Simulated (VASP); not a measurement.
# KF: band edges, masses and strain, part 4 of 8

Aim: the gap of KF, the masses at its band edges and their response to strain. The start is a cell from a database of measured crystal structures.

VASP 6.6.1, plane waves and PAW; the level of theory is named at each step.

So far, least gap on mesh and path (eV): step 3 (bands on a dense mesh, PBE) 6.17; step 5 (bands with spin-orbit coupling, PBE, spin-orbit coupling) 6.14.

## Step 7: Dielectric tensor, Born charges and zone-centre modes

This step: PBE; plane waves and PAW (K_sv, F) (VASP 6.6.1).

Perturbation theory gives the screening, the Born charges and the zone-centre modes; it wants a tight threshold.

File INCAR:

```
SYSTEM = KF
PREC = Accurate
ENCUT = 520
EDIFF = 1E-08
NELM = 100
ISMEAR = 0
SIGMA = 0.02
LREAL = .FALSE.
ALGO = Normal
GGA = PE
NBANDS = 14
LORBIT = 11
LWAVE = .FALSE.
LCHARG = .FALSE.
KPAR = 4
IBRION = 8
LEPSILON = .TRUE.
```

File POSCAR:

```
KF
1.0
    0.0000000000      2.6718500000      2.6718500000
    2.6718500000      0.0000000000      2.6718500000
    2.6718500000      2.6718500000      0.0000000000
K F
1 1
Direct
    0.0000000000      0.0000000000      0.0000000000
    0.5000000000      0.5000000000      0.5000000000
```

File KPOINTS:

```
Automatic mesh
0
Gamma
12 12 12
0 0 0
```

Potentials, in the order of the species: K_sv and F (PBE family, release 64).

The run is started by

```bash
> mpirun -np 4 vasp_std
```

What it wrote:

```text
[... set-up lines as in an earlier step ...]
 entering main loop
       N       E                     dE             d eps       ncg     rms          rms(c)
DAV:   1     0.111009722217E+03    0.11101E+03   -0.83349E+03  2016   0.111E+03
DAV:   2    -0.474684004397E+01   -0.11576E+03   -0.10545E+03  2650   0.295E+02
DAV:   3    -0.941760576272E+01   -0.46708E+01   -0.46505E+01  2564   0.538E+01
DAV:   4    -0.955210042470E+01   -0.13449E+00   -0.13446E+00  2792   0.806E+00
DAV:   5    -0.955357351866E+01   -0.14731E-02   -0.14731E-02  2556   0.855E-01    0.633E+00
DAV:   6    -0.831925089081E+01    0.12343E+01   -0.37035E+00  2214   0.158E+01    0.396E+00
DAV:   7    -0.829140471503E+01    0.27846E-01   -0.85141E-02  2456   0.243E+00    0.227E+00
DAV:   8    -0.828790405906E+01    0.35007E-02   -0.53722E-02  2292   0.241E+00    0.209E-01
DAV:   9    -0.828945880322E+01   -0.15547E-02   -0.50781E-03  2528   0.586E-01    0.121E-01
DAV:  10    -0.828994008258E+01   -0.48128E-03   -0.60309E-04  2348   0.212E-01    0.597E-02
DAV:  11    -0.829008644832E+01   -0.14637E-03   -0.16426E-04  2112   0.104E-01    0.195E-02
DAV:  12    -0.829007968711E+01    0.67612E-05   -0.26179E-05  2460   0.450E-02    0.451E-03
DAV:  13    -0.829008001968E+01   -0.33257E-06   -0.38629E-06  2178   0.174E-02    0.262E-03
DAV:  14    -0.829007999454E+01    0.25141E-07   -0.26972E-07  2502   0.541E-03    0.496E-04
DAV:  15    -0.829007999675E+01   -0.22183E-08   -0.14621E-08  2160   0.113E-03
   1 F= -.82900800E+01 E0= -.82900800E+01  d E =-.196672E-28
 Linear response reoptimize wavefunctions to high precision
DAV:   1    -0.829007999879E+01   -0.20398E-08   -0.19024E-09  1936   0.420E-04
DAV:   2    -0.829007999880E+01   -0.29559E-11   -0.16041E-10  1410   0.110E-04
 Linear response G [H, r] |phi>, progress :
  Direction:   1
       N       E                     dE             d eps       ncg     rms
RMM:   1    -0.509282382707E+02   -0.50928E+02    0.33438E+02  3465   0.101E+02
RMM:   2    -0.528253735011E+02   -0.18971E+01   -0.43484E+00  3525   0.177E+01
RMM:   3    -0.531305184159E+02   -0.30514E+00   -0.12633E+00  4500   0.517E+00
RMM:   4    -0.531772309919E+02   -0.46713E-01   -0.24463E-01  4701   0.172E+00
RMM:   5    -0.531879893870E+02   -0.10758E-01   -0.63045E-02  4813   0.766E-01
RMM:   6    -0.531902099094E+02   -0.22205E-02   -0.20066E-02  4804   0.380E-01
RMM:   7    -0.531908563453E+02   -0.64644E-03   -0.61708E-03  4822   0.194E-01
RMM:   8    -0.531910358815E+02   -0.17954E-03   -0.38181E-03  4825   0.103E-01
RMM:   9    -0.531910930880E+02   -0.57207E-04   -0.23460E-03  4867   0.539E-02
RMM:  10    -0.531911099744E+02   -0.16886E-04    0.30130E-03  4696   0.292E-02
RMM:  11    -0.531911155580E+02   -0.55837E-05   -0.10937E-03  4485   0.160E-02
RMM:  12    -0.531911172776E+02   -0.17196E-05   -0.21251E-04  4335   0.895E-03
RMM:  13    -0.531911179672E+02   -0.68957E-06   -0.79903E-04  4210   0.540E-03
RMM:  14    -0.531911181223E+02   -0.15510E-06   -0.96745E-05  3921   0.326E-03
RMM:  15    -0.531911182719E+02   -0.14962E-06   -0.27178E-04  3652   0.207E-03
RMM:  16    -0.531911182630E+02    0.88529E-08   -0.10797E-04  3334   0.136E-03
RMM:  17    -0.531911183077E+02   -0.44667E-07   -0.81857E-05  3085   0.964E-04
RMM:  18    -0.531911182973E+02    0.10420E-07   -0.72904E-05  2860   0.725E-04
RMM:  19    -0.531911183131E+02   -0.15839E-07   -0.41577E-05  2683   0.577E-04
RMM:  20    -0.531911183115E+02    0.16750E-08   -0.51713E-05  2508   0.488E-04
RMM:  21    -0.531911183140E+02   -0.25110E-08   -0.60260E-05  2409   0.432E-04
RMM:  22    -0.531911183163E+02   -0.23045E-08   -0.65265E-05  2342   0.396E-04
RMM:  23    -0.531911183149E+02    0.13400E-08   -0.72212E-05  2281   0.370E-04
RMM:  24    -0.531911183168E+02   -0.18890E-08   -0.18585E-05  2238   0.354E-04
RMM:  25    -0.531911183170E+02   -0.21045E-09   -0.22039E-05  2172   0.342E-04
RMM:  26    -0.531911183197E+02   -0.26985E-08   -0.15803E-06  2105   0.335E-04
RMM:  27    -0.531911183220E+02   -0.22849E-08   -0.12116E-05  2016   0.330E-04
 Linear response G [H, r] |phi>, progress :
  Direction:   2
       N       E                     dE             d eps       ncg     rms
RMM:   1    -0.494105784347E+02   -0.49411E+02    0.34406E+02  3500   0.101E+02
RMM:   2    -0.510086639708E+02   -0.15981E+01   -0.35986E+00  3509   0.173E+01
RMM:   3    -0.512222343213E+02   -0.21357E+00   -0.99447E-01  4512   0.488E+00
RMM:   4    -0.512567278445E+02   -0.34494E-01   -0.20836E-01  4733   0.156E+00
RMM:   5    -0.512650500760E+02   -0.83222E-02   -0.62323E-02  4865   0.718E-01
RMM:   6    -0.512670866666E+02   -0.20366E-02   -0.20679E-02  4849   0.362E-01
RMM:   7    -0.512678203186E+02   -0.73365E-03   -0.79168E-03  4932   0.189E-01
RMM:   8    -0.512680399674E+02   -0.21965E-03   -0.39259E-04  4871   0.900E-02
RMM:   9    -0.512680917216E+02   -0.51754E-04    0.25792E-03  4908   0.481E-02
RMM:  10    -0.512681073278E+02   -0.15606E-04    0.22842E-03  4697   0.249E-02
RMM:  11    -0.512681118636E+02   -0.45358E-05   -0.50253E-05  4495   0.138E-02
RMM:  12    -0.512681133406E+02   -0.14771E-05   -0.14911E-06  4355   0.797E-03
RMM:  13    -0.512681137561E+02   -0.41550E-06   -0.24458E-04  4175   0.465E-03
RMM:  14    -0.512681140034E+02   -0.24726E-06   -0.12931E-04  3888   0.289E-03
RMM:  15    -0.512681140388E+02   -0.35405E-07   -0.40211E-05  3590   0.183E-03
RMM:  16    -0.512681140666E+02   -0.27782E-07   -0.47714E-06  3284   0.121E-03
RMM:  17    -0.512681140863E+02   -0.19758E-07    0.31076E-05  3024   0.865E-04
RMM:  18    -0.512681140859E+02    0.46289E-09   -0.32914E-06  2805   0.651E-04
RMM:  19    -0.512681140859E+02    0.73754E-11   -0.12423E-05  2671   0.521E-04
RMM:  20    -0.512681140825E+02    0.33919E-08    0.23280E-05  2547   0.439E-04
RMM:  21    -0.512681140872E+02   -0.47092E-08   -0.11967E-05  2456   0.385E-04
RMM:  22    -0.512681140864E+02    0.76578E-09    0.49370E-06  2398   0.351E-04
RMM:  23    -0.512681140877E+02   -0.12770E-08    0.12053E-05  2342   0.328E-04
RMM:  24    -0.512681140846E+02    0.30646E-08    0.70765E-06  2262   0.313E-04
RMM:  25    -0.512681140876E+02   -0.29523E-08    0.17113E-05  2193   0.303E-04
RMM:  26    -0.512681140860E+02    0.15709E-08    0.16902E-05  2142   0.297E-04
RMM:  27    -0.512681140853E+02    0.72084E-09    0.90909E-06  2034   0.293E-04
 Linear response G [H, r] |phi>, progress :
  Direction:   3
       N       E                     dE             d eps       ncg     rms
RMM:   1    -0.494323365326E+02   -0.49432E+02    0.34911E+02  3489   0.987E+01
RMM:   2    -0.509353230198E+02   -0.15030E+01   -0.50434E+00  3611   0.176E+01
RMM:   3    -0.512749877436E+02   -0.33966E+00   -0.11810E+00  4369   0.490E+00
[...]
RMM:   4    -0.109728076536E+00   -0.32459E-02   -0.42996E-03  8693   0.485E-01    0.115E-01
RMM:   5    -0.113796601965E+00   -0.40685E-02   -0.98915E-04  9524   0.204E-01    0.207E-02
RMM:   6    -0.114228854452E+00   -0.43225E-03   -0.21116E-04 10185   0.674E-02    0.129E-02
RMM:   7    -0.114479028285E+00   -0.25017E-03   -0.35757E-05 10094   0.279E-02    0.336E-03
RMM:   8    -0.114473363801E+00    0.56645E-05   -0.62622E-06 10534   0.111E-02    0.136E-03
RMM:   9    -0.114481115592E+00   -0.77518E-05   -0.31397E-06 11054   0.469E-03    0.107E-03
RMM:  10    -0.114482759769E+00   -0.16442E-05   -0.69011E-07 10720   0.202E-03    0.704E-04
RMM:  11    -0.114486991001E+00   -0.42312E-05   -0.37175E-07 10422   0.105E-03    0.242E-04
RMM:  12    -0.114486051902E+00    0.93910E-06   -0.32570E-07 10239   0.477E-04    0.339E-05
RMM:  13    -0.114486048888E+00    0.30146E-08   -0.11197E-07  9060   0.223E-04    0.206E-05
RMM:  14    -0.114486135659E+00   -0.86772E-07   -0.45705E-08  8091   0.122E-04    0.202E-05
RMM:  15    -0.114486081070E+00    0.54589E-07   -0.96106E-10  6685   0.805E-05    0.318E-06
 change of polarisation eV/A/(eV/A) component  1 :     0.207     0.009     0.004
 dielectric tensor                  component  1 :     1.982     0.041     0.019
 Linear response to external field, progress :
  Direction:   2
       N       E                     dE             d eps       ncg     rms          rms(c)
RMM:   1    -0.112700895492E+00   -0.11270E+00   -0.18956E-01 10094   0.252E+00
RMM:   2    -0.114410249265E+00   -0.17094E-02   -0.16887E-02  8721   0.601E-01    0.646E-01
RMM:   3    -0.106480401106E+00    0.79298E-02   -0.11255E-02  8382   0.701E-01    0.311E-01
RMM:   4    -0.109727052117E+00   -0.32467E-02   -0.43028E-03  8703   0.485E-01    0.115E-01
RMM:   5    -0.113795969999E+00   -0.40689E-02   -0.98918E-04  9555   0.205E-01    0.206E-02
RMM:   6    -0.114229606468E+00   -0.43364E-03   -0.21298E-04 10228   0.679E-02    0.129E-02
RMM:   7    -0.114479518972E+00   -0.24991E-03   -0.35287E-05 10156   0.280E-02    0.338E-03
RMM:   8    -0.114473477542E+00    0.60414E-05   -0.46022E-06 10572   0.111E-02    0.137E-03
RMM:   9    -0.114481079828E+00   -0.76023E-05   -0.72329E-07 11122   0.469E-03    0.108E-03
RMM:  10    -0.114482757962E+00   -0.16781E-05   -0.36384E-07 10754   0.203E-03    0.675E-04
RMM:  11    -0.114486807174E+00   -0.40492E-05   -0.70641E-07 10490   0.105E-03    0.202E-04
RMM:  12    -0.114485983218E+00    0.82396E-06   -0.29325E-07 10254   0.483E-04    0.291E-05
RMM:  13    -0.114486005716E+00   -0.22498E-07   -0.13107E-07  9105   0.227E-04    0.151E-05
RMM:  14    -0.114486110388E+00   -0.10467E-06   -0.23921E-08  8302   0.126E-04    0.133E-05
RMM:  15    -0.114486085019E+00    0.25370E-07   -0.52514E-08  6795   0.819E-05    0.198E-06
 change of polarisation eV/A/(eV/A) component  2 :     0.005     0.207    -0.001
 dielectric tensor                  component  2 :     0.024     1.982    -0.007
 Linear response to external field, progress :
  Direction:   3
       N       E                     dE             d eps       ncg     rms          rms(c)
RMM:   1    -0.112700517348E+00   -0.11270E+00   -0.18956E-01 10095   0.252E+00
RMM:   2    -0.114410165996E+00   -0.17096E-02   -0.16887E-02  8721   0.601E-01    0.646E-01
RMM:   3    -0.106480327005E+00    0.79298E-02   -0.11255E-02  8383   0.701E-01    0.311E-01
RMM:   4    -0.109727052988E+00   -0.32467E-02   -0.43032E-03  8703   0.485E-01    0.115E-01
RMM:   5    -0.113795944947E+00   -0.40689E-02   -0.98896E-04  9554   0.205E-01    0.206E-02
RMM:   6    -0.114229706682E+00   -0.43376E-03   -0.21298E-04 10224   0.679E-02    0.129E-02
RMM:   7    -0.114479453795E+00   -0.24975E-03   -0.36423E-05 10143   0.280E-02    0.338E-03
RMM:   8    -0.114473481209E+00    0.59726E-05   -0.69211E-06 10564   0.111E-02    0.135E-03
RMM:   9    -0.114481127575E+00   -0.76464E-05   -0.56285E-07 11121   0.473E-03    0.108E-03
RMM:  10    -0.114482638224E+00   -0.15106E-05   -0.12369E-06 10780   0.204E-03    0.743E-04
RMM:  11    -0.114487185999E+00   -0.45478E-05   -0.66551E-07 10443   0.107E-03    0.306E-04
RMM:  12    -0.114486111221E+00    0.10748E-05   -0.48875E-07 10458   0.492E-04    0.489E-05
RMM:  13    -0.114486068724E+00    0.42497E-07   -0.72244E-08  9177   0.226E-04    0.253E-05
RMM:  14    -0.114486129375E+00   -0.60650E-07   -0.84446E-08  8164   0.121E-04    0.222E-05
RMM:  15    -0.114486104383E+00    0.24991E-07    0.55260E-09  6843   0.795E-05    0.659E-06
 change of polarisation eV/A/(eV/A) component  3 :    -0.000     0.003     0.207
 dielectric tensor                  component  3 :    -0.001     0.015     1.982
 Linear response DOF=           2
 Linear response progress:
  Degree of freedom:   1/  2
       N       E                     dE             d eps       ncg     rms          rms(c)
RMM:   1    -0.302143666222E+00   -0.30214E+00    0.16099E-01  7270   0.365E+00
RMM:   2    -0.303412455225E+00   -0.12688E-02   -0.23965E-02  8289   0.921E-01    0.398E-02
RMM:   3    -0.305256170518E+00   -0.18437E-02   -0.34613E-03  9570   0.297E-01    0.287E-02
RMM:   4    -0.305541543212E+00   -0.28537E-03   -0.40086E-04 10163   0.794E-02    0.265E-02
RMM:   5    -0.305693807962E+00   -0.15226E-03   -0.89134E-05  9642   0.426E-02    0.523E-03
RMM:   6    -0.305691864053E+00    0.19439E-05   -0.18899E-05 10487   0.168E-02    0.115E-03
RMM:   7    -0.305696105662E+00   -0.42416E-05   -0.38448E-06 10659   0.719E-03    0.806E-04
RMM:   8    -0.305694266969E+00    0.18387E-05    0.20449E-06 10774   0.318E-03    0.246E-04
RMM:   9    -0.305694330162E+00   -0.63193E-07    0.13878E-06 11125   0.142E-03    0.305E-04
RMM:  10    -0.305693784655E+00    0.54551E-06   -0.19769E-07 10727   0.660E-04    0.499E-05
RMM:  11    -0.305693703915E+00    0.80740E-07    0.56232E-07 11198   0.292E-04    0.122E-05
RMM:  12    -0.305693750902E+00   -0.46987E-07   -0.40918E-08 11316   0.132E-04    0.128E-05
RMM:  13    -0.305693788891E+00   -0.37989E-07    0.50799E-08 10860   0.662E-05    0.143E-06
RMM:  14    -0.305693807641E+00   -0.18750E-07   -0.51261E-08 10709   0.371E-05    0.211E-06
RMM:  15    -0.305693807368E+00    0.27335E-09   -0.10021E-08 10073   0.237E-05    0.149E-06
 first order change of Fermi-energy  -0.43905E-02
 force on displaced ion       1 direction 1 :  -1.655   0.000   0.000
 Born effective charge ion    1 direction 1 :   1.137   0.000   0.000
 Linear response progress:
  Degree of freedom:   2/  2
       N       E                     dE             d eps       ncg     rms          rms(c)
RMM:   1    -0.534667122242E+00   -0.53467E+00    0.63034E-01  8627   0.406E+00
RMM:   2    -0.532217639674E+00    0.24495E-02   -0.49742E-03  7176   0.552E-01    0.796E-02
RMM:   3    -0.533660227466E+00   -0.14426E-02   -0.69384E-04  8042   0.149E-01    0.451E-02
RMM:   4    -0.535565766145E+00   -0.19055E-02   -0.33075E-04  7719   0.106E-01    0.116E-02
RMM:   5    -0.535640675447E+00   -0.74909E-04   -0.69686E-05  9447   0.299E-02    0.446E-03
RMM:   6    -0.535598848712E+00    0.41827E-04   -0.10379E-05  9705   0.109E-02    0.229E-03
RMM:   7    -0.535584946991E+00    0.13902E-04   -0.17074E-06  9735   0.468E-03    0.625E-04
RMM:   8    -0.535583116521E+00    0.18305E-05    0.16604E-07 10276   0.185E-03    0.145E-04
RMM:   9    -0.535584098039E+00   -0.98152E-06    0.72088E-09 10741   0.770E-04    0.114E-04
RMM:  10    -0.535584155110E+00   -0.57071E-07   -0.17538E-08 10811   0.319E-04    0.971E-05
RMM:  11    -0.535584266503E+00   -0.11139E-06    0.66112E-08  9878   0.174E-04    0.947E-05
RMM:  12    -0.535584149126E+00    0.11738E-06   -0.34818E-08  9939   0.942E-05    0.337E-06
RMM:  13    -0.535584162949E+00   -0.13824E-07    0.11140E-08 10940   0.446E-05    0.262E-06
RMM:  14    -0.535584180193E+00   -0.17244E-07    0.53888E-09 10473   0.256E-05    0.751E-07
RMM:  15    -0.535584175613E+00    0.45798E-08    0.71494E-09  9977   0.181E-05    0.629E-07
 first order change of Fermi-energy   0.60416E-02
 force on displaced ion       2 direction 1 :  -1.644   0.000   0.000
 Born effective charge ion    2 direction 1 :  -1.138   0.000   0.000
 Born effective charges drift removed
 Linear response finished
```

The job ended after 5.5 min (4 MPI ranks of AMD EPYC 7R43, shared host; peak memory 1.4 GiB).

OUTCAR, selected parts (step 7):

```text
   k-points           NKPTS =     72   k-points in BZ     NKDIM =     72   number of bands    NBANDS=     14

   NELECT =      16.0000    total number of electrons

  Total        0.3385141      0.3385141      0.3385141      0.0000000     -0.0000000      0.0000000
  in kB       14.2174330     14.2174330     14.2174330      0.0000000     -0.0000000      0.0000000
  external PRESSURE =      14.2174330 kB  Pullay stress =       0.0000000 kB

 POSITION                                       TOTAL-FORCE (eV/Angst)
 -----------------------------------------------------------------------------------
      0.00000      0.00000      0.00000        -0.000000     -0.000000     -0.000000
      2.67185      2.67185      2.67185         0.000000      0.000000      0.000000
 -----------------------------------------------------------------------------------
    total drift:                                0.000000      0.000000      0.000000

 MACROSCOPIC STATIC DIELECTRIC TENSOR (including local field effects in DFT)
 ------------------------------------------------------
           1.982367    -0.000000    -0.000000
           0.000000     1.982367     0.000000
          -0.000000    -0.000000     1.982367
 ------------------------------------------------------

 PIEZOELECTRIC TENSOR (including local field effects)  for field in x, y, z        (C/m^2)
          XX          YY          ZZ          XY          YZ          ZX
  --------------------------------------------------------------------------------
  x     0.00000     0.00000     0.00000     0.00000     0.00000     0.00000
  y     0.00000     0.00000     0.00000     0.00000     0.00000     0.00000
  z     0.00000     0.00000     0.00000     0.00000     0.00000     0.00000

 BORN EFFECTIVE CHARGES (including local field effects) (in |e|, cummulative output)
 ---------------------------------------------------------------------------------
 ion    1
    1     1.13711     0.00000     0.00000
    2     0.00000     1.13711    -0.00000
    3     0.00000     0.00000     1.13711
 ion    2
    1    -1.13711    -0.00000    -0.00000
    2    -0.00000    -1.13711     0.00000
    3    -0.00000    -0.00000    -1.13711

 Eigenvectors and eigenvalues of the dynamical matrix
 ----------------------------------------------------

   1 f  =    5.612083 THz    35.261759 2PiTHz  187.198945 cm-1    23.209701 meV
             X         Y         Z           dx          dy          dz
      0.000000  0.000000  0.000000    -0.553793    0.147924   -0.000000
      2.671850  2.671850  2.671850     0.791655   -0.211459   -0.000000

   2 f  =    5.612083 THz    35.261759 2PiTHz  187.198945 cm-1    23.209701 meV
             X         Y         Z           dx          dy          dz
      0.000000  0.000000  0.000000    -0.147924   -0.553793   -0.000000
      2.671850  2.671850  2.671850     0.211459    0.791655   -0.000000

   3 f  =    5.612083 THz    35.261759 2PiTHz  187.198945 cm-1    23.209701 meV
             X         Y         Z           dx          dy          dz
      0.000000  0.000000  0.000000     0.000000    0.000000   -0.573209
      2.671850  2.671850  2.671850     0.000000    0.000000    0.819410

   4 f/i=    0.009311 THz     0.058503 2PiTHz    0.310581 cm-1     0.038507 meV
             X         Y         Z           dx          dy          dz
      0.000000  0.000000  0.000000    -0.172403   -0.795771   -0.091970
      2.671850  2.671850  2.671850    -0.120602   -0.556672   -0.064336

   5 f/i=    0.009311 THz     0.058503 2PiTHz    0.310581 cm-1     0.038507 meV
             X         Y         Z           dx          dy          dz
      0.000000  0.000000  0.000000     0.801012   -0.170138   -0.029421
      2.671850  2.671850  2.671850     0.560338   -0.119018   -0.020581

   6 f/i=    0.009311 THz     0.058503 2PiTHz    0.310581 cm-1     0.038507 meV
             X         Y         Z           dx          dy          dz
      0.000000  0.000000  0.000000     0.009477   -0.096095    0.813700
      2.671850  2.671850  2.671850     0.006629   -0.067222    0.569215

 MACROSCOPIC STATIC DIELECTRIC TENSOR IONIC CONTRIBUTION
 ------------------------------------------------------
           3.718011    -0.000000     0.000000
          -0.000000     3.718011     0.000000
           0.000000     0.000000     3.718011
 ------------------------------------------------------

 ELASTIC MODULI CONTR FROM IONIC RELAXATION (kBar)
 Direction    XX          YY          ZZ          XY          YZ          ZX
 --------------------------------------------------------------------------------
 XX           0.0000      0.0000      0.0000      0.0000      0.0000      0.0000
 YY           0.0000      0.0000      0.0000      0.0000      0.0000      0.0000
 ZZ           0.0000      0.0000      0.0000      0.0000      0.0000      0.0000
 XY           0.0000      0.0000      0.0000      0.0000      0.0000      0.0000
 YZ           0.0000      0.0000      0.0000      0.0000      0.0000      0.0000
 ZX           0.0000      0.0000      0.0000      0.0000      0.0000      0.0000
 --------------------------------------------------------------------------------

 PIEZOELECTRIC TENSOR IONIC CONTR  for field in x, y, z        (C/m^2)
          XX          YY          ZZ          XY          YZ          ZX
  --------------------------------------------------------------------------------
  x     0.00000     0.00000     0.00000     0.00000     0.00000     0.00000
  y     0.00000     0.00000     0.00000     0.00000     0.00000     0.00000
  z     0.00000     0.00000     0.00000     0.00000     0.00000     0.00000

[... 8 parts as in an earlier step ...]

[... 2 further parts left out ...]
```

Energies printed during the response cycles are not total energies of the cell.

Numbers from this step:

| Item | Value |
| --- | --- |
| bands | 14 |
| irreducible k-points | 72 |
| pressure of the cell | 1.422 GPa |
| largest force of the cell | 0 eV/Å |
| Fermi energy | -2.656 eV |
| gap on the k-mesh | 6.166 eV |
| least direct gap on the k-mesh | 6.166 eV |

Electronic dielectric tensor with local fields:

```
1.98 0.00 0.00
0.00 1.98 0.00
0.00 0.00 1.98
```

Ionic part of the static dielectric tensor:

```
3.72 0.00 0.00
0.00 3.72 0.00
0.00 0.00 3.72
```

(Part 4 of 8 ends here.)

[Lines on the potential files, build, host, timing and source positions are cut from VASP's logs without a mark.]

[Logs are printed without paths, hosts, clocks, repeated set-up lines and the standing remarks that a program may print on its own settings, such as how far it seeks lower states.]

[Hosts, paths, dates, database ids (printed as entryN), source tags and the programs' standing remarks are cut or masked in the printed files.]

[In band tables of VASP the shares of atoms and orbitals are scaled to a sum of 1 inside the atoms' spheres.]
